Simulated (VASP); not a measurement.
# ThCu2P2 (P-3m1) in VASP: further runs

The runs below take ThCu2P2 through single point, relaxation of shape and atoms at fixed volume, with PBE.

Program: VASP 6.6.1. These are calculated values, not measurements. Logs are shortened: lines on timing, memory, paths and dates and some standing lists are left out, and cuts for length are marked.

### 1 The crystal as given

The structure is trigonal, space group P-3m1 (No. 164). The conventional cell has a = 4.155 Å, b = 4.155 Å, c = 6.673 Å, α = 90.00°, β = 90.00°, γ = 120.00°. Th (site symmetry -3m) is surrounded by 6 P at 2.98 Å and 6 Cu at 3.41 Å. Around Cu (site symmetry 3m) lie 4 P at 2.49 Å. Around P (site symmetry 3m) lie 4 Cu at 2.49 Å.

### 2 Single point, PBE

INCAR reads:

```
SYSTEM = ThCu2P2
PREC     = Accurate       ! precision mode
ENCUT    = 520            ! plane-wave cutoff, eV
EDIFF    = 1E-6           ! SCF threshold, eV
ISMEAR   = 0              ! smearing method
SIGMA    = 0.05           ! smearing width, eV
LREAL    = .FALSE.        ! projectors in reciprocal space
LASPH    = .TRUE.         ! aspherical terms in the spheres
NELM     = 100            ! most SCF steps
ALGO     = Normal         ! electronic algorithm
ISIF     = 2              ! what is computed and relaxed
LWAVE    = .FALSE.        ! write WAVECAR
LCHARG   = .TRUE.         ! write CHGCAR
GGA      = PE             ! functional
LELF     = .TRUE.         ! ELF
LVHAR    = .TRUE.       
NBANDS   = 30             ! bands
```

KPOINTS reads:

```
Automatic mesh
0
G
  6 6 4
  0 0 0
```

POSCAR reads:

```
ThCu2P2
1.0
    4.1549448354      0.0000000000      0.0000000000
   -2.0774724177      3.5982877789      0.0000000000
    0.0000000000      0.0000000000      6.6728746485
Th Cu P
1 2 2
Direct
    0.0000000000      0.0000000000      0.0000000000
    0.3333333333      0.6666666667      0.6370000000
    0.6666666667      0.3333333333      0.3630000000
    0.3333333333      0.6666666667      0.2645000000
    0.6666666667      0.3333333333      0.7355000000
```

Potentials or basis: VASP PAW PBE potentials, release 64 (Th, Cu, P).

Launch:

```console
$ cat potpaw_PBE.64/Th/POTCAR potpaw_PBE.64/Cu/POTCAR potpaw_PBE.64/P/POTCAR > POTCAR
$ mpirun -np 1 vasp_std > vasp.out
```

OUTCAR:

```text
SYSTEM = ThCu2P2
   PREC = Accurate
   ENCUT = 520
   EDIFF = 1E-6
   ISMEAR = 0
   LREAL = .FALSE.
   LASPH = .TRUE.
   NELM = 100
   ISIF = 2
   GGA = PE

 ion  position               nearest neighbor table
   1  0.000  0.000  0.000-   4 2.98   5 2.98   5 2.98   4 2.98   5 2.98   4 2.98
   2  0.333  0.667  0.637-   4 2.49   5 2.49   5 2.49   5 2.49
   3  0.667  0.333  0.363-   5 2.49   4 2.49   4 2.49   4 2.49
   4  0.333  0.667  0.264-   2 2.49   3 2.49   3 2.49   3 2.49   1 2.98   1 2.98   1 2.98
   5  0.667  0.333  0.736-   3 2.49   2 2.49   2 2.49   2 2.49   1 2.98   1 2.98   1 2.98

  LATTYP: Found a hexagonal cell.
 ALAT       =     4.1549448354
 C/A-ratio  =     1.6060080008

  Lattice vectors:

 A1 = (   4.1549448354,   0.0000000000,   0.0000000000)
 A2 = (  -2.0774724177,   3.5982877789,   0.0000000000)
 A3 = (   0.0000000000,   0.0000000000,   6.6728746485)

Analysis of symmetry for initial positions (statically):
=====================================================================
 Subroutine PRICEL returns:
 Original cell was already a primitive cell.

 Routine SETGRP: Setting up the symmetry group for a
 hexagonal supercell.

 Subroutine GETGRP returns: Found 12 space group operations
 (whereof 12 operations were pure point group operations)
 out of a pool of 24 trial point group operations.

The static configuration has the point symmetry D_3d.

Analysis of symmetry for dynamics (positions and initial velocities):
=====================================================================
 Subroutine PRICEL returns:
 Original cell was already a primitive cell.

 Routine SETGRP: Setting up the symmetry group for a
 hexagonal supercell.

 Subroutine GETGRP returns: Found 12 space group operations
 (whereof 12 operations were pure point group operations)
 out of a pool of 24 trial point group operations.

The dynamic configuration has the point symmetry D_3d.

 Subroutine INISYM returns: Found 12 space group operations
 (whereof 12 operations are pure point group operations),
 and found     1 'primitive' translations

----------------------------------------------------------------------------------------

                                     Primitive cell

  volume of cell :      99.7641

  direct lattice vectors                    reciprocal lattice vectors
     4.154944835  0.000000000  0.000000000     0.240677082  0.138954978  0.000000000
    -2.077472418  3.598287779  0.000000000     0.000000000  0.277909956  0.000000000
     0.000000000  0.000000000  6.672874648     0.000000000  0.000000000  0.149860450

  length of vectors
     4.154944835  4.154944836  6.672874648     0.277909956  0.277909956  0.149860450

  position of ions in fractional coordinates (direct lattice)
     0.000000000  0.000000000  0.000000000
     0.333333333  0.666666667  0.637000000
     0.666666667  0.333333333  0.363000000
     0.333333333  0.666666667  0.264500000
     0.666666667  0.333333333  0.735500000

  ion indices of the primitive-cell ions
   primitive index   ion index
                 1           1
                 2           2
                 3           3
                 4           4
                 5           5

----------------------------------------------------------------------------------------

 KPOINTS: Automatic mesh

Automatic generation of k-mesh.
 Grid dimensions read from file:
 generate k-points for:    6    6    4

 Generating k-lattice:

  Cartesian coordinates                     Fractional coordinates (reciprocal lattice)
     0.040112847  0.023159163  0.000000000     0.166666667 -0.000000000  0.000000000
     0.000000000  0.046318326  0.000000000     0.000000000  0.166666667  0.000000000
     0.000000000  0.000000000  0.037465113     0.000000000  0.000000000  0.250000000

  Length of vectors
     0.046318326  0.046318326  0.037465113

  Shift w.r.t. Gamma in fractional coordinates (k-lattice)
     0.000000000  0.000000000  0.000000000

 Subroutine IBZKPT returns following result:
 ===========================================

 Found     24 irreducible k-points:

 Following reciprocal coordinates:
            Coordinates               Weight
  0.000000  0.000000  0.000000      1.000000
  0.166667  0.000000  0.000000      6.000000
  0.333333  0.000000  0.000000      6.000000
  0.500000 -0.000000  0.000000      3.000000
  0.166667  0.166667  0.000000      6.000000
  0.333333  0.166667  0.000000     12.000000
[... 16 lines left out ...]
  0.333333  0.166667  0.500000     12.000000
  0.333333  0.333333  0.500000      2.000000
   k-points           NKPTS =     24   k-points in BZ     NKDIM =     24   number of bands    NBANDS=     30
   number of dos      NEDOS =    301   number of ions     NIONS =      5
   total plane-waves  NPLWV =  51200
   dimension x,y,z NGX =    32 NGY =   32 NGZ =   50
   dimension x,y,z NGXF=    64 NGYF=   64 NGZF=  100
   ions per type =               1   2   2
[... 54 lines left out ...]
  ---------------------------------------------------
  ext. energy  EPLUGINS =         0.00000000
  ---------------------------------------------------
  free energy    TOTEN  =       -29.35386920 eV

  energy without entropy =      -29.35386891  energy(sigma->0) =      -29.35386905

 E-fermi :   6.5131     XC(G=0): -10.6084

 val. band max:        6.3725339791   @ k =   0.0000   0.0000   0.0000
 cond. band min:       6.6571186393   @ k =   0.5000  -0.0000   0.5000
 fundamental gap:      0.2845846602
 Fermi energy:         6.5131392463

 k-point     1 :       0.0000    0.0000    0.0000
  band No.  band energies     occupation
      1     -33.3095      2.00000
      2     -11.5108      2.00000
      3     -11.0037      2.00000
      4     -11.0037      2.00000
      5      -4.9744      2.00000
      6      -3.2060      2.00000
[... 22 lines left out ...]
     29       8.4985      0.00000
     30       8.7899      0.00000

 k-point     2 :       0.1667    0.0000    0.0000
  band No.  band energies     occupation
      1     -33.3035      2.00000
      2     -11.4634      2.00000
      3     -11.1847      2.00000
      4     -11.0392      2.00000
      5      -4.6716      2.00000
      6      -3.3028      2.00000
[... 22 lines left out ...]
     29       8.7480      0.00000
     30       9.1301      0.00000

 k-point     3 :       0.3333    0.0000    0.0000
  band No.  band energies     occupation
      1     -33.2916      2.00000
      2     -11.5169      2.00000
      3     -11.3607      2.00000
      4     -11.1089      2.00000
      5      -4.0425      2.00000
      6      -3.4704      2.00000
[... 22 lines left out ...]
     29       8.9211      0.00000
     30       9.1663      0.00000

 k-point     4 :       0.5000   -0.0000    0.0000
  band No.  band energies     occupation
      1     -33.2856      2.00000
      2     -11.6661      2.00000
      3     -11.3107      2.00000
      4     -11.1431      2.00000
      5      -3.7983      2.00000
      6      -3.4266      2.00000
[... 22 lines left out ...]
     29       8.9933      0.00000
     30       9.2093      0.00000

 k-point     5 :       0.1667    0.1667    0.0000
  band No.  band energies     occupation
      1     -33.2946      2.00000
      2     -11.4027      2.00000
      3     -11.3909      2.00000
      4     -11.1263      2.00000
      5      -4.1930      2.00000
      6      -3.4365      2.00000
[... 22 lines left out ...]
     29       8.9084      0.00000
     30       9.2575      0.00000
[... 526 lines left out ...]
     29       9.0492      0.00000
     30       9.5134      0.00000

 k-point    22 :       0.1667    0.1667    0.5000
  band No.  band energies     occupation
      1     -33.2946      2.00000
      2     -11.4005      2.00000
      3     -11.3966      2.00000
      4     -11.1260      2.00000
      5      -4.0255      2.00000
      6      -3.5959      2.00000
[... 22 lines left out ...]
     29       8.7921      0.00000
     30       9.4258      0.00000

 k-point    23 :       0.3333    0.1667    0.5000
  band No.  band energies     occupation
      1     -33.2856      2.00000
      2     -11.5808      2.00000
      3     -11.3169      2.00000
      4     -11.2358      2.00000
      5      -3.9122      2.00000
      6      -3.2774      2.00000
[... 22 lines left out ...]
     29       8.8941      0.00000
     30       9.4048      0.00000

 k-point    24 :       0.3333    0.3333    0.5000
  band No.  band energies     occupation
      1     -33.2827      2.00000
      2     -11.4609      2.00000
      3     -11.4609      2.00000
      4     -11.2906      2.00000
      5      -3.5439      2.00000
      6      -3.5439      2.00000
[... 22 lines left out ...]
     29       8.9032      0.00000
     30       9.6446      0.00000

------------------------ aborting loop because EDIFF is reached ----------------------------------------

  FORCE on cell =-STRESS in cart. coord.  units (eV):
  Direction    XX          YY          ZZ          XY          YZ          ZX
  --------------------------------------------------------------------------------------
  -------------------------------------------------------------------------------------
  Total       -5.1218449     -5.1218449     -5.1060695      0.0000000     -0.0000000     -0.0000000
  in kB      -82.2551097    -82.2551097    -82.0017614      0.0000000     -0.0000000     -0.0000000
  external PRESSURE =     -82.1706603 kB  Pullay stress =       0.0000000 kB

 VOLUME and BASIS-vectors are now :
 -----------------------------------------------------------------------------
  energy-cutoff  :      520.00
  volume of cell :       99.76
      direct lattice vectors                 reciprocal lattice vectors
     4.154944835  0.000000000  0.000000000     0.240677082  0.138954978  0.000000000
    -2.077472418  3.598287779  0.000000000     0.000000000  0.277909956  0.000000000
     0.000000000  0.000000000  6.672874648     0.000000000  0.000000000  0.149860450

 POSITION                                       TOTAL-FORCE (eV/Angst)
 -----------------------------------------------------------------------------------
      0.00000      0.00000      0.00000        -0.000000     -0.000000      0.000000
     -0.00000      2.39886      4.25062        -0.000000     -0.000000      0.037057
      2.07747      1.19943      2.42225         0.000000      0.000000     -0.037057
     -0.00000      2.39886      1.76498        -0.000000     -0.000000     -0.054385
      2.07747      1.19943      4.90790         0.000000     -0.000000      0.054385
 -----------------------------------------------------------------------------------
    total drift:                               -0.000000     -0.000000      0.000000

  FREE ENERGIE OF THE ION-ELECTRON SYSTEM (eV)
  ---------------------------------------------------
  free  energy   TOTEN  =       -29.3538691970 eV

  energy  without entropy=      -29.3538689057  energy(sigma->0) =      -29.35386905
```

Run time: 1.8 min. Hardware: 1 thread of Intel Xeon Platinum 8488C (Sapphire Rapids), shared host; peak memory 0.27 GiB.

Results:

```yaml
Free_energy: -29.3539 eV
Pressure: -8.2 GPa
Largest_force: 0.054 eV/Å
Band_gap_on_the_k_mesh: 0.28 eV, indirect (least direct gap 0.71 eV)
```

Forces on the atoms (eV/Å):
```
Th   0.000  0.000  0.000
Cu   0.000  0.000  0.037
Cu   0.000  0.000 -0.037
P    0.000  0.000 -0.054
P    0.000  0.000  0.054
```

Caveat: spin-orbit coupling is left out, which moves the levels of the heavy elements. As with any semilocal functional, this PBE gap is likely too small.

### 3 Single point, PBE

This run uses another cell than the first one, of 18.19 Å³/atom, 0.912 times its volume.

INCAR reads:

```
ALGO     = Fast           # electronic algorithm
EDIFF    = 1E-7           # SCF threshold, eV
ENCUT    = 520            # plane-wave cutoff, eV
GGA      = PE             # functional
ISIF     = 2              # what is computed and relaxed
ISMEAR   = 0              # smearing method
LASPH    = T              # aspherical terms in the spheres
LCHARG   = F              # write CHGCAR
LREAL    = F              # projectors in reciprocal space
LWAVE    = F              # write WAVECAR
NBANDS   = 30             # bands
NELM     = 100            # most SCF steps
PREC     = Accurate       # precision mode
SIGMA    = 0.05           # smearing width, eV
```

KPOINTS reads:

```
k-points
0
Gamma
  8 8 4
```

POSCAR reads:

```
ThCu2P2
1.0
    4.0225155203      0.0000000000      0.0000000000
   -2.0112577602      3.4836006277      0.0000000000
    0.0000000000      0.0000000000      6.4897504489
Th Cu P
1 2 2
Direct
    0.0000000000      0.0000000000      0.0000000000
    0.3333333333      0.6666666667      0.6384402055
    0.6666666667      0.3333333333      0.3615597945
    0.3333333333      0.6666666667      0.2678399684
    0.6666666667      0.3333333333      0.7321600316
```

Potentials or basis: VASP PAW PBE potentials, release 64 (Th, Cu, P).

Launch:

```console
$ cat potpaw_PBE.64/Th/POTCAR potpaw_PBE.64/Cu/POTCAR potpaw_PBE.64/P/POTCAR > POTCAR
$ mpirun -np 1 vasp_std > vasp.out
```

Wall time 5.9 min (1 thread of Intel Xeon Platinum 8488C (Sapphire Rapids), shared host); peak memory 0.28 GiB.

It converged, with:

```yaml
Free_energy: -29.5999 eV
Pressure: 0.2 GPa
Largest_force: 0.027 eV/Å
Band_gap_on_the_k_mesh: 0.10 eV, indirect (least direct gap 0.56 eV)
```

Forces in eV/Å, atoms in the order of the input:
```
Th   0.000  0.000  0.000
Cu   0.000  0.000  0.003
Cu   0.000  0.000 -0.003
P    0.000  0.000 -0.027
P    0.000  0.000  0.027
```

Levels at points of the mesh, in eV from the valence-band top:
| k point | band 18 | band 19 | band 20 | band 21 | band 22 | band 23 | band 24 | band 25 | band 26 | band 27 |
| --- | --- | --- | --- | --- | --- | --- | --- | --- | --- | --- |
| (0.00, 0.00, 0.00) | -1.28 | -1.28 | -0.64 | 0.00 | 0.00 | 1.07 | 1.57 | 1.63 | 1.63 | 2.30 |
| (0.50, 0.00, 0.00) | -2.61 | -2.19 | -1.91 | -1.83 | -1.26 | 0.96 | 1.88 | 2.01 | 2.18 | 2.50 |
| (0.00, 0.00, 0.50) | -1.30 | -1.10 | -1.10 | -0.52 | -0.52 | 0.97 | 1.37 | 1.64 | 1.64 | 2.31 |
| (0.50, 0.00, 0.50) | -2.63 | -2.49 | -2.40 | -0.73 | -0.46 | 0.10 | 1.66 | 2.03 | 2.30 | 2.50 |

Caveat: spin-orbit coupling is left out, which moves the levels of the heavy elements. A hybrid or GW would open this gap; PBE tends to underestimate it.

### 4 Relaxation of shape and atoms at fixed volume, PBE

This run uses another cell than the first one, of 18.19 Å³/atom, 0.912 times its volume.

INCAR reads:

```
SYSTEM = ThCu2P2
PREC = Accurate
ENCUT = 600
EDIFF = 1E-7
ISMEAR = 0
SIGMA = 0.05
LREAL = .FALSE.
LASPH = .TRUE.
NELM = 100
ALGO = Fast
ISIF = 4
LWAVE = .FALSE.
LCHARG = .FALSE.
GGA = PE
IBRION = 2
NSW = 60
EDIFFG = -0.01
```

KPOINTS reads:

```
Automatic mesh
0
G
  8 8 4
  0 0 0
```

POSCAR reads:

```
ThCu2P2
1.0
    4.0213553161      0.0000000000      0.0000000000
   -2.0106776581      3.4825958614      0.0000000000
    0.0000000000      0.0000000000      6.4934957146
Th Cu P
1 2 2
Direct
    0.0000000000      0.0000000000      0.0000000000
    0.3333333333      0.6666666667      0.6375186775
    0.6666666667      0.3333333333      0.3624813225
    0.3333333333      0.6666666667      0.2676864333
    0.6666666667      0.3333333333      0.7323135667
```

Launch:

```console
$ cat potpaw_PBE.64/Th/POTCAR potpaw_PBE.64/Cu/POTCAR potpaw_PBE.64/P/POTCAR > POTCAR
$ mpirun -np 1 vasp_std > vasp.out
```

It took 13 min on 1 thread of Intel Xeon Platinum 8488C (Sapphire Rapids), shared host; peak memory 0.33 GiB.

Results (log left out):

| Item | Value |
| --- | --- |
| Free energy | -29.6004 eV |
| Energy gained by relaxing | 0.0 meV/atom |
| Ionic steps | 7 |
| Pressure after relaxing | 0.3 GPa |
| Largest force after relaxing | 0.009 eV/Å |
| Band gap on the k mesh | 0.11 eV, indirect (least direct gap 0.56 eV) |

Forces in eV/Å, atoms in the order of the input:
```
Th   0.000  0.000  0.000
Cu   0.000  0.000  0.008
Cu   0.000  0.000 -0.008
P    0.000  0.000  0.009
P    0.000  0.000 -0.009
```

Step by step:
```tsv
step	energy change (eV)	largest force (eV/Å)	pressure (GPa)	volume (Å³)
1	0.0000	0.0251	0.27	90.94
2	-0.0002	0.0164	0.27	90.94
3	-0.0002	0.0151	0.29	90.94
4	-0.0002	0.0132	0.25	90.94
5	-0.0002	0.0109	0.29	90.94
6	-0.0002	0.0162	0.29	90.94
7	-0.0002	0.0094	0.31	90.94
```

Final structure:
```cif
data_structure
_symmetry_space_group_name_H-M 'P 1'
_symmetry_Int_Tables_number 1
_cell_length_a 4.0220
_cell_length_b 4.0220
_cell_length_c 6.4914
_cell_angle_alpha 90.000
_cell_angle_beta 90.000
_cell_angle_gamma 120.000
_cell_volume 90.94
loop_
_atom_site_label
_atom_site_type_symbol
_atom_site_fract_x
_atom_site_fract_y
_atom_site_fract_z
_atom_site_occupancy
Th1 Th 0.00000 0.00000 0.00000 1
Cu1 Cu 0.33333 0.66667 0.63791 1
Cu2 Cu 0.66667 0.33333 0.36209 1
P1 P 0.33333 0.66667 0.26727 1
P2 P 0.66667 0.33333 0.73273 1
```

Levels at points of the mesh, in eV from the valence-band top:
| k point | band 19 | band 20 | band 21 | band 22 | band 23 | band 24 | band 25 | band 26 |
| --- | --- | --- | --- | --- | --- | --- | --- | --- |
| (0.00, 0.00, 0.00) | -1.29 | -0.64 | 0.00 | 0.00 | 1.07 | 1.59 | 1.64 | 1.64 |
| (0.50, 0.00, 0.00) | -2.18 | -1.90 | -1.83 | -1.25 | 0.97 | 1.89 | 2.02 | 2.19 |
| (0.00, 0.00, 0.50) | -1.11 | -1.11 | -0.51 | -0.51 | 0.98 | 1.40 | 1.65 | 1.65 |
| (0.50, 0.00, 0.50) | -2.48 | -2.40 | -0.73 | -0.45 | 0.11 | 1.67 | 2.04 | 2.31 |

Caveat: spin-orbit coupling is left out, which moves the levels of the heavy elements.

### 5 The runs side by side

```csv
task,cell,k mesh,cutoff (eV),gap on the mesh (eV),pressure (GPa),largest force (eV/Å)
single point,"P-3m1, 19.95 Å³/atom",6 × 6 × 4,520,0.28,-8.2,0.05
single point,"P-3m1, 18.19 Å³/atom",8 × 8 × 4,520,0.10,0.2,0.03
relaxation of shape and atoms at fixed volume,relaxed at fixed volume,8 × 8 × 4,600,0.11,0.3,0.01
```

Alike in all rows: level PBE; potentials or basis VASP PAW PBE potentials, release 64 (Th, Cu, P); no spin polarisation; smearing gaussian 0.05 eV.

Caveats: spin-orbit coupling is left out, which moves the levels of the heavy elements.

Absolute energies hang on the potentials; compare differences alone.
